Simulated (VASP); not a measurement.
# AlRePb (I4mm) in VASP: a series of runs

The runs below take AlRePb through single point, with PBE.

Program: VASP 6.6.1. These are calculated values, not measurements. Logs are shortened: lines on timing, memory, paths and dates and some standing lists are left out, and cuts for length are marked.

### 1 The cell of the first run

Symmetry: I4mm, No. 107, tetragonal system. Conventional cell: a = 3.482 Å, b = 3.482 Å, c = 8.541 Å, α = 90.00°, β = 90.00°, γ = 90.00°. Around Al (site symmetry 4mm) lie 1 Pb at 2.57 Å and 4 Re at 2.76 Å. Pb (site symmetry 4mm) is surrounded by 1 Al at 2.57 Å and 5 Re at 2.80 to 2.95 Å. Re (site symmetry 4mm) is surrounded by 5 Al at 2.76 to 3.02 Å and 5 Pb at 2.80 to 2.95 Å.

The cell comes from a database or a generator and needn't be the stable form of this composition.

### 2 Single point, PBE (Si replaced by Pb, lengths x 1.055, strained and moved within the space group)

INCAR reads:

```
SYSTEM = AlRePb
ALGO = Normal ; EDIFF = 1E-7
ENCUT = 520 ; GGA = PE
ISIF = 2 ; ISMEAR = 0
LASPH = .True. ; LCHARG = .False.
LREAL = .False. ; LWAVE = .False.
NBANDS = 19 ; NELM = 100
PREC = Accurate ; SIGMA = 0.1
```

KPOINTS reads:

```
k-points
0
Gamma
  8 8 8
  0 0 0
```

POSCAR reads:

```
AlRePb
1.0
   -1.7409988033      1.7409988033      4.2707322850
    1.7409988033     -1.7409988033      4.2707322850
    1.7409988033      1.7409988033     -4.2707322850
Al Pb Re
1 1 1
Direct
    0.6490892873      0.6490892873      0.0000000000
    0.3479214407      0.3479214407      0.0000000000
    1.0029892821      1.0029892821      0.0000000000
```

Potentials or basis: VASP PAW PBE potentials, release 64 (Al, Pb_d, Re).

Command:

```sh
> cat potpaw_PBE.64/Al/POTCAR potpaw_PBE.64/Pb_d/POTCAR potpaw_PBE.64/Re/POTCAR > POTCAR
> mpirun -np 1 vasp_std > vasp.out
```

OUTCAR:

```text
SYSTEM = AlRePb
   EDIFF = 1E-7
   ENCUT = 520
   GGA = PE
   ISIF = 2
   ISMEAR = 0
   LASPH = .True.
   LREAL = .False.
   NELM = 100
   PREC = Accurate

 ion  position               nearest neighbor table
   1  0.649  0.649  0.000-   2 2.57   3 2.76   3 2.76   3 2.76   3 2.76   2 2.99   2 2.99   2 2.99
                             2 2.99   3 3.02
   2  0.348  0.348  0.000-   1 2.57   3 2.80   3 2.80   3 2.80   3 2.80   3 2.95   1 2.99   1 2.99
                             1 2.99   1 2.99
   3  0.003  0.003  0.000-   1 2.76   1 2.76   1 2.76   1 2.76   2 2.80   2 2.80   2 2.80   2 2.80
                             2 2.95   1 3.02

  LATTYP: Found a body centered tetragonal cell.
 ALAT       =     3.4819976066
 C/A-ratio  =     2.4530357384

  Lattice vectors:

 A1 = (  -1.7409988033,   1.7409988033,   4.2707322850)
 A2 = (   1.7409988033,  -1.7409988033,   4.2707322850)
 A3 = (   1.7409988033,   1.7409988033,  -4.2707322850)

Analysis of symmetry for initial positions (statically):
=====================================================================
 Subroutine PRICEL returns:
 Original cell was already a primitive cell.

 Routine SETGRP: Setting up the symmetry group for a
 body centered tetragonal supercell.

 Subroutine GETGRP returns: Found  8 space group operations
 (whereof  8 operations were pure point group operations)
 out of a pool of 16 trial point group operations.

The static configuration has the point symmetry C_4v.

Analysis of symmetry for dynamics (positions and initial velocities):
=====================================================================
 Subroutine PRICEL returns:
 Original cell was already a primitive cell.

 Routine SETGRP: Setting up the symmetry group for a
 body centered tetragonal supercell.

 Subroutine GETGRP returns: Found  8 space group operations
 (whereof  8 operations were pure point group operations)
 out of a pool of 16 trial point group operations.

The dynamic configuration has the point symmetry C_4v.

 Subroutine INISYM returns: Found  8 space group operations
 (whereof  8 operations are pure point group operations),
 and found     1 'primitive' translations

----------------------------------------------------------------------------------------

                                     Primitive cell

  volume of cell :      51.7797

  direct lattice vectors                    reciprocal lattice vectors
    -1.740998803  1.740998803  4.270732285     0.000000000  0.287191467  0.117075941
     1.740998803 -1.740998803  4.270732285     0.287191467  0.000000000  0.117075941
     1.740998803  1.740998803 -4.270732285     0.287191467  0.287191467  0.000000000

  length of vectors
     4.929635678  4.929635678  4.929635678     0.310138218  0.310138218  0.406150067

  position of ions in fractional coordinates (direct lattice)
     0.649089287  0.649089287  0.000000000
     0.347921441  0.347921441  0.000000000
     0.002989282  0.002989282  0.000000000

  ion indices of the primitive-cell ions
   primitive index   ion index
                 1           1
                 2           2
                 3           3

----------------------------------------------------------------------------------------

 KPOINTS: k-points

Automatic generation of k-mesh.
 Grid dimensions read from file:
 generate k-points for:    8    8    8

 Generating k-lattice:

  Cartesian coordinates                     Fractional coordinates (reciprocal lattice)
     0.000000000  0.035898933  0.014634493     0.125000000  0.000000000 -0.000000000
     0.035898933  0.000000000  0.014634493     0.000000000  0.125000000 -0.000000000
     0.035898933  0.035898933  0.000000000     0.000000000  0.000000000  0.125000000

  Length of vectors
     0.038767277  0.038767277  0.050768758

  Shift w.r.t. Gamma in fractional coordinates (k-lattice)
     0.000000000  0.000000000  0.000000000

 Subroutine IBZKPT returns following result:
 ===========================================

 Found     59 irreducible k-points:

 Following reciprocal coordinates:
            Coordinates               Weight
  0.000000  0.000000  0.000000      1.000000
  0.125000  0.000000 -0.000000      8.000000
  0.250000  0.000000 -0.000000      8.000000
  0.375000  0.000000 -0.000000      8.000000
  0.500000  0.000000 -0.000000      4.000000
  0.125000  0.125000 -0.000000      8.000000
[... 16 lines left out ...]
  0.250000  0.125000  0.125000     16.000000
  0.375000  0.125000  0.125000      8.000000
 [... further k-points ...]
   k-points           NKPTS =     59   k-points in BZ     NKDIM =     59   number of bands    NBANDS=     19
   number of dos      NEDOS =    301   number of ions     NIONS =      3
   total plane-waves  NPLWV =  64000
   dimension x,y,z NGX =    40 NGY =   40 NGZ =   40
   dimension x,y,z NGXF=    80 NGYF=   80 NGZF=   80
   ions per type =               1   1   1
   NGX,Y,Z   is equivalent  to a cutoff of  13.49, 13.49, 13.49 a.u.
   NGXF,Y,Z  is equivalent  to a cutoff of  26.98, 26.98, 26.98 a.u.
 SYSTEM =  AlRePb
   PREC   = accura    normal or accurate (medium, high low for compatibility)
   ISTART =      0    job   : 0-new  1-cont  2-samecut
   ICHARG =      2    charge: 1-file 2-atom 10-const
   ISPIN  =      1    spin polarized calculation?
   LNONCOLLINEAR =      F non collinear calculations
   LSORBIT =      F    spin-orbit coupling
   LASPH  =      T    aspherical Exc in radial PAW
   ENCUT  =  520.0 eV  38.22 Ry    6.18 a.u.   9.17  9.17  9.17*2*pi/ulx,y,z
   NELM   =    100;   NELMIN=  2; NELMDL= -5     # of ELM steps
   EDIFF  = 0.1E-06   stopping-criterion for ELM
   LREAL  =      F    real-space projection
   EDIFFG = 0.1E-05   stopping-criterion for IOM
   NSW    =      0    number of steps for IOM
   IBRION =     -1    ionic relax: 0-MD 1-quasi-New 2-CG
   NFREE  =      0    steps in history (QN), initial steepest desc. (CG)
   ISIF   =      2    stress and relaxation
   ISYM   =      2    0-nonsym 1-usesym 2-fastsym
   POTIM  = 0.5000    time-step for ionic-motion
   TEBEG  =    0.0;   TEEND  =   0.0 temperature during run
   PSTRESS=    0.0 pullay stress
   NELECT =      24.0000    total number of electrons
   NUPDOWN=      -1.0000    fix difference up-down
   EMIN   =  10.00;   EMAX   =-10.00  energy-range for DOS
   EFERMI =   0.00;   METHOD = LEGACY
   ISMEAR =     0;   SIGMA  =   0.10  broadening in eV -4-tet -1-fermi 0-gaus
   EFERMI_NEDOS =   21; number of points for ismear=-14 and -15
   IALGO  =     38    algorithm
   IMIX   =      4    mixing-type and parameters
     AMIX     =   0.40;   BMIX     =  1.00
     AMIX_MAG =   1.60;   BMIX_MAG =  1.00
  volume/ion in A,a.u.               =      17.26       116.48
  Fermi-wavevector in a.u.,A,eV,Ry     =   1.266948  2.394185 21.839493  1.605157
  Thomas-Fermi vector in A             =   2.400122
   LORBIT       =      0    0 simple, 1 ext, 2 COOP (PROOUT), +10 PAW based schemes
   GGA     = PE    functional components
   LHFCALC =     F    Hartree Fock is set to
   AEXX    =    0.0000 exact exchange contribution
   IVDW    =     0    specifies the selected vdW correction
   LEPSILON=     F    determine dielectric tensor
   LRPA    =     F    only Hartree local field effects (RPA)
 non-spin polarized calculation
 Gauss-broadening in eV      SIGMA  =   0.10
  energy-cutoff  :      520.00
  volume of cell :       51.78
 maximum number of plane-waves:      1436
 NGX is ok and might be reduce to    40
   NGX = 19   NGY = 19   NGZ = 19

 number of electron      24.0000000 magnetization

 Free energy of the ion-electron system (eV)
  ---------------------------------------------------
  ext. energy  EPLUGINS =         0.00000000
  ---------------------------------------------------
  free energy    TOTEN  =       -18.06456221 eV

  energy without entropy =      -18.06447799  energy(sigma->0) =      -18.06452010

 E-fermi :   9.3626     XC(G=0): -12.0127

 val. band max:        9.1710146285   @ k =  -0.2500   0.1250   0.0000
 cond. band min:       9.5187091195   @ k =  -0.3750   0.3750   0.3750
 fundamental gap:      0.3476944910
 Fermi energy:         9.3626331746

 k-point     1 :       0.0000    0.0000    0.0000
  band No.  band energies     occupation
      1      -7.6934      2.00000
      2      -7.6879      2.00000
      3      -7.4884      2.00000
      4      -7.4884      2.00000
      5      -7.4363      2.00000
      6      -3.2569      2.00000
[... 11 lines left out ...]
     18      15.4972      0.00000
     19      15.4988      0.00000

 k-point     2 :       0.1250    0.0000   -0.0000
  band No.  band energies     occupation
      1      -7.6885      2.00000
      2      -7.6500      2.00000
      3      -7.5118      2.00000
      4      -7.4946      2.00000
      5      -7.4463      2.00000
      6      -3.0059      2.00000
[... 11 lines left out ...]
     18      15.6498      0.00000
     19      17.2445      0.00000

 k-point     3 :       0.2500    0.0000   -0.0000
  band No.  band energies     occupation
      1      -7.6866      2.00000
      2      -7.5709      2.00000
      3      -7.5463      2.00000
      4      -7.5090      2.00000
      5      -7.4705      2.00000
      6      -2.2753      2.00000
[... 11 lines left out ...]
     18      16.3835      0.00000
     19      18.5227      0.00000

 k-point     4 :       0.3750    0.0000   -0.0000
  band No.  band energies     occupation
      1      -7.6867      2.00000
      2      -7.6232      2.00000
      3      -7.5216      2.00000
      4      -7.4961      2.00000
      5      -7.4478      2.00000
      6      -1.1840      2.00000
[... 11 lines left out ...]
     18      17.0789      0.00000
     19      18.2522      0.00000

 k-point     5 :       0.5000    0.0000   -0.0000
  band No.  band energies     occupation
      1      -7.6892      2.00000
      2      -7.6432      2.00000
      3      -7.5253      2.00000
      4      -7.5081      2.00000
      5      -7.4063      2.00000
      6      -0.3963      2.00000
[... 11 lines left out ...]
     18      16.8179      0.00000
     19      16.8660      0.00000

 k-point     6 :       0.1250    0.1250   -0.0000
  band No.  band energies     occupation
      1      -7.6673      2.00000
      2      -7.6294      2.00000
      3      -7.5243      2.00000
      4      -7.5053      2.00000
      5      -7.4607      2.00000
      6      -2.6998      2.00000
[... 11 lines left out ...]
     18      17.1741      0.00000
     19      17.7714      0.00000

 k-point     7 :       0.2500    0.1250   -0.0000
  band No.  band energies     occupation
      1      -7.6595      2.00000
      2      -7.5704      2.00000
      3      -7.5333      2.00000
      4      -7.5194      2.00000
      5      -7.4910      2.00000
      6      -1.9406      2.00000
[... 11 lines left out ...]
     18      17.0321      0.00000
     19      18.3228      0.00000

 k-point     8 :       0.3750    0.1250   -0.0000
  band No.  band energies     occupation
      1      -7.6603      2.00000
      2      -7.6146      2.00000
      3      -7.5369      2.00000
      4      -7.5152      2.00000
      5      -7.4313      2.00000
      6      -0.8842      2.00000
[... 256 lines left out ...]
 k-point    20 :      -0.3750    0.3750    0.0000
  band No.  band energies     occupation
      1      -7.6395      2.00000
      2      -7.5935      2.00000
      3      -7.5846      2.00000
      4      -7.5513      2.00000
      5      -7.2915      2.00000
      6      -0.1488      2.00000
[... 11 lines left out ...]
     18      13.9685      0.00000
     19      18.1362      0.00000

 k-point    21 :       0.5000    0.5000   -0.0000
  band No.  band energies     occupation
      1      -7.6743      2.00000
      2      -7.5997      2.00000
      3      -7.5926      2.00000
      4      -7.5343      2.00000
      5      -7.2166      2.00000
      6       0.4897      2.00000
[... 11 lines left out ...]
     18      14.9625      0.00000
     19      15.4753      0.00000

 k-point    22 :       0.1250    0.1250    0.1250
  band No.  band energies     occupation
      1      -7.6175      2.00000
      2      -7.5759      2.00000
      3      -7.5468      2.00000
      4      -7.5358      2.00000
      5      -7.4641      2.00000
      6      -1.5163      2.00000
[... 11 lines left out ...]
     18      15.3841      0.00000
     19      18.9641      0.00000

 k-point    23 :       0.2500    0.1250    0.1250
  band No.  band energies     occupation
      1      -7.6175      2.00000
      2      -7.5924      2.00000
      3      -7.5758      2.00000
      4      -7.5508      2.00000
      5      -7.3727      2.00000
      6      -0.5965      2.00000
[... 11 lines left out ...]
     18      15.5262      0.00000
     19      17.6772      0.00000

 k-point    24 :       0.3750    0.1250    0.1250
  band No.  band energies     occupation
      1      -7.6288      2.00000
      2      -7.6004      2.00000
      3      -7.5841      2.00000
      4      -7.5506      2.00000
      5      -7.3321      2.00000
      6      -0.0100      2.00000
[... 11 lines left out ...]
     18      16.0239      0.00000
     19      17.3013      0.00000

 [... further k-points ...]
[... 5 lines left out ...]
  --------------------------------------------------------------------------------------
  -------------------------------------------------------------------------------------
  Total        1.1157509      1.1157509      6.3264171      0.0000000      0.0000000      0.0000000
  in kB       34.5237948     34.5237948    195.7533134      0.0000000      0.0000000      0.0000000
  external PRESSURE =      88.2669677 kB  Pullay stress =       0.0000000 kB

 VOLUME and BASIS-vectors are now :
 -----------------------------------------------------------------------------
  energy-cutoff  :      520.00
  volume of cell :       51.78
      direct lattice vectors                 reciprocal lattice vectors
    -1.740998803  1.740998803  4.270732285     0.000000000  0.287191467  0.117075941
     1.740998803 -1.740998803  4.270732285     0.287191467  0.000000000  0.117075941
     1.740998803  1.740998803 -4.270732285     0.287191467  0.287191467  0.000000000

 POSITION                                       TOTAL-FORCE (eV/Angst)
 -----------------------------------------------------------------------------------
      0.00000      0.00000      5.54417         0.000000      0.000000      1.719399
      0.00000      0.00000      2.97176        -0.000000     -0.000000     -3.295472
      0.00000      0.00000      0.02553        -0.000000     -0.000000      1.576072
 -----------------------------------------------------------------------------------
    total drift:                                0.000000      0.000000      0.000145

  FREE ENERGIE OF THE ION-ELECTRON SYSTEM (eV)
  ---------------------------------------------------
  free  energy   TOTEN  =       -18.0645622113 eV

  energy  without entropy=      -18.0644779923  energy(sigma->0) =      -18.06452010
```

It took 90 s on 1 thread of Intel Xeon Platinum 8375C at 2.90GHz (Ice Lake), shared host; peak memory 0.28 GiB.

What came out:

```
Free energy            : -18.0646 eV
Pressure               : 8.8 GPa
Largest force          : 3.295 eV/Å
Band gap on the k mesh : 0.35 eV, indirect (least direct gap 0.63 eV)
```

Forces on the atoms (eV/Å):
```
Al   0.000  0.000  1.719
Pb   0.000  0.000 -3.295
Re   0.000  0.000  1.576
```

Stress tensor (GPa, compression positive):
```
 3.45  0.00  0.00
 0.00  3.45  0.00
 0.00  0.00 19.58
```

Caveat: spin-orbit coupling is left out, which as a rule narrows the gap of such compounds by several tenths of an eV; forces of over 1 eV/Å show positions far from the minimum, so gaps and moduli don't describe the material at rest. A k mesh can miss the band edges.

(Continued in part 2 of 2.)
